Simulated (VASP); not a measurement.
# CaH3Pd (Pm-3m) in VASP: a series of runs, part 2 of 2

VASP 6.6.1. The steps go on from the part before.

## Step 3: Density of states, vdW-DF2, spin-orbit coupling, no magnetisation

run.py reads:

```python
from ase.calculators.vasp import Vasp
from ase.dft.dos import DOS
from ase.io import read

atoms = read('CaH3Pd.cif', primitive_cell=True, subtrans_included=False)
calc = Vasp(
    directory='calc',
    xc='vdw-df2',
    pp='PBE',
    setups='minimal',
    prec='Accurate',
    encut=700,
    ediff=1e-07,
    ismear=-5,
    sigma=0.05,
    lreal=False,
    lasph=True,
    nelm=80,
    algo='Fast',
    isif=2,
    lwave=False,
    lcharg=False,
    lorbit=11,
    lsorbit=True,
    gga_compat=False,
    lmaxmix=4,
    kpts=[5, 5, 5],
    gamma=True,
    nbands=36,
)
atoms.calc = calc

print('energy (eV):', atoms.get_potential_energy())
print('free energy (eV):', atoms.get_potential_energy(force_consistent=True))
print('forces (eV/A):')
print(atoms.get_forces())
print('stress (eV/A^3, Voigt):', atoms.get_stress())
print('Fermi level (eV):', calc.get_fermi_level())
dos = DOS(calc, width=0.05, window=(-10, 10), npts=201)
print('E - E_F (eV), DOS (1/eV)')
for e, g in zip(dos.get_energies(), dos.get_dos()):
    print(f'{e:8.3f} {g:10.4f}')
```

CaH3Pd.cif reads:

```cif
data_CaH3Pd
_cell_length_a 3.70671619
_cell_length_b 3.70671619
_cell_length_c 3.70671619
_cell_angle_alpha 90.00000000
_cell_angle_beta 90.00000000
_cell_angle_gamma 90.00000000
_space_group_name_H-M_alt 'Pm-3m'
_space_group_name_Hall '-P 4 2 3'
_space_group_IT_number 221
loop_
_space_group_symop_operation_xyz
'x,y,z'
'-x,-y,-z'
'-y,x,z'
'y,-x,-z'
'-x,-y,z'
'x,y,-z'
'y,-x,z'
'-y,x,-z'
'x,-y,-z'
'-x,y,z'
'-y,-x,-z'
'y,x,z'
'-x,y,-z'
'x,-y,z'
'y,x,-z'
'-y,-x,z'
'z,x,y'
'-z,-x,-y'
'z,-y,x'
'-z,y,-x'
'z,-x,-y'
'-z,x,y'
'z,y,-x'
'-z,-y,x'
'-z,x,-y'
'z,-x,y'
'-z,-y,-x'
'z,y,x'
'-z,-x,y'
'z,x,-y'
'-z,y,x'
'z,-y,-x'
'y,z,x'
'-y,-z,-x'
'x,z,-y'
'-x,-z,y'
'-y,z,-x'
'y,-z,x'
'-x,z,y'
'x,-z,-y'
'-y,-z,x'
'y,z,-x'
'-x,-z,-y'
'x,z,y'
'y,-z,-x'
'-y,z,x'
'x,-z,y'
'-x,z,-y'
loop_
_atom_site_label
_atom_site_type_symbol
_atom_site_symmetry_multiplicity
_atom_site_Wyckoff_symbol
_atom_site_fract_x
_atom_site_fract_y
_atom_site_fract_z
_atom_site_occupancy
Pd1 Pd 1 a 0.0000000000 0.0000000000 0.0000000000 1
Ca1 Ca 1 b 0.5000000000 0.5000000000 0.5000000000 1
H1 H 3 d 0.0000000000 0.0000000000 0.5000000000 1
```

Potentials or basis: VASP PAW PBE potentials, release 64 (Pd, Ca_pv, H).

Command:

```console
python run.py
```

Run time: 7.1 min. Hardware: 1 thread of AMD EPYC 7R43 (Zen 3), shared host; peak memory 0.61 GiB.

The run converged. Its results:

```
Free energy                                           : -14.1778 eV
Pressure                                              : 6.9 GPa
Valence electrons inside the program's atomic spheres : Pd 9.73; Ca 6.85; H 0.56
```

Caveat: the PAW data sets were made with another functional, which shifts forces and pressure a little.

## Step 4: Electric field gradients, revPBE+D3(BJ), spin-orbit coupling, no magnetisation (atoms moved at random, drawn with an rms of 0.05 Å)

INCAR reads:

```
SYSTEM = CaH3Pd
  PREC = Accurate
  ENCUT = 450
  EDIFF = 1E-8
  ISMEAR = -1
  SIGMA = 0.1
  LREAL = .False.
  LASPH = .True.
  NELM = 60
  ALGO = Normal
  ISIF = 2
  LWAVE = .False.
  LCHARG = .False.
  MAGMOM = 0 0 0 0 0 0 0 0 0 0 0 0 0 0 0
  LORBIT = 11
  LSORBIT = .True.
  GGA_COMPAT = .False.
  LMAXMIX = 4
  GGA = RE
  IVDW = 12
  LEFG = .True.
  NELECT = 31.5
```

KPOINTS reads:

```
regular mesh
0
Gamma
  5 5 5
  0 0 0
```

POSCAR reads:

```
CaH3Pd
1.0
    3.7067161900      0.0000000000      0.0000000000
    0.0000000000      3.7067161900      0.0000000000
    0.0000000000      0.0000000000      3.7067161900
Pd Ca H
1 1 3
Direct
   -0.0087740000      0.0097040000     -0.0020740000
    0.4999360000      0.4900930000      0.4933680000
    0.0011470000     -0.0056930000      0.5110510000
   -0.0071690000      0.5030500000      0.0074660000
    0.4937230000     -0.0075680000     -0.0014200000
```

Potentials or basis: VASP PAW PBE potentials, release 64 (Pd_sv_GW, Ca_sv_GW, H_GW).

Command:

```console
cat potpaw_PBE.64/Pd_sv_GW/POTCAR potpaw_PBE.64/Ca_sv_GW/POTCAR potpaw_PBE.64/H_GW/POTCAR > POTCAR
mpirun -np 1 vasp_ncl > vasp.out
```

OUTCAR:

```text
SYSTEM = CaH3Pd
   PREC = Accurate
   ENCUT = 450
   EDIFF = 1E-8
   ISMEAR = -1
   LREAL = .False.
   LASPH = .True.
   NELM = 60
   ISIF = 2
   LORBIT = 11
   LSORBIT = .True.
   GGA = RE
   IVDW = 12
   NELECT = 31.5
 IVDW          = 12

 ion  position               nearest neighbor table
   1  0.991  0.010  0.998-   3 1.81   4 1.83   5 1.85   5 1.86   4 1.88   3 1.90
   2  0.500  0.490  0.493-
[... 1431 lines left out ...]
     0.0000000     0.0000000     0.0000000     0.0000000     0.0000000     0.0000000     0.0000000

 total charge

# of ion       s       p       d       f       tot
--------------------------------------------------
    1        2.166   6.175   7.533   0.007  15.881
    2        2.178   5.924   0.382   0.000   8.484
    3        0.524   0.025   0.000   0.000   0.549
    4        0.524   0.025   0.000   0.000   0.549
    5        0.523   0.025   0.000   0.000   0.548
--------------------------------------------------
tot          5.914  12.175   7.915   0.007  26.011

 magnetization (x)

# of ion       s       p       d       f       tot
--------------------------------------------------
    1        0.000  -0.000   0.000   0.000   0.000
    2        0.000   0.000  -0.000   0.000  -0.000
    3        0.000  -0.000   0.000   0.000   0.000
    4        0.000   0.000   0.000   0.000   0.000
    5       -0.000  -0.000  -0.000   0.000  -0.000
--------------------------------------------------
tot          0.000  -0.000   0.000   0.000   0.000

 magnetization (y)

# of ion       s       p       d       f       tot
--------------------------------------------------
    1       -0.000  -0.000  -0.000   0.000  -0.000
    2       -0.000  -0.000  -0.000   0.000  -0.000
    3        0.000  -0.000  -0.000   0.000   0.000
    4        0.000   0.000  -0.000   0.000   0.000
    5        0.000   0.000   0.000   0.000   0.000
--------------------------------------------------
tot          0.000  -0.000  -0.000   0.000  -0.000

 magnetization (z)

# of ion       s       p       d       f       tot
--------------------------------------------------
    1       -0.000   0.000  -0.000  -0.000  -0.000
    2        0.000   0.000   0.000   0.000   0.000
    3       -0.000   0.000  -0.000   0.000  -0.000
    4       -0.000   0.000  -0.000   0.000  -0.000
    5       -0.000  -0.000  -0.000   0.000  -0.000
--------------------------------------------------
tot         -0.000   0.000  -0.000  -0.000  -0.000
```

Wall time 17 min (1 thread of AMD EPYC 7R43 (Zen 3), shared host); peak memory 0.49 GiB.

The run converged, but some of its settings lie outside the range that counts as converged (typed here: ENCUT = 450; NELECT = 31.5), so its numbers aren't taken as properties of the crystal.

Results:

```yaml
Free_energy: -21.3339 eV
Largest_force: 0.232 eV/Å
Valence_electrons_inside_the_program's_atomic_spheres: Pd 15.88; Ca 8.48; H 0.55
Dispersion_energy_per_atom: -0.447 eV
```

Caveat: the cell is charged against a uniform background, so pressure and absolute levels hang on convention; the PAW data sets were made with another functional, which shifts forces and pressure a little.
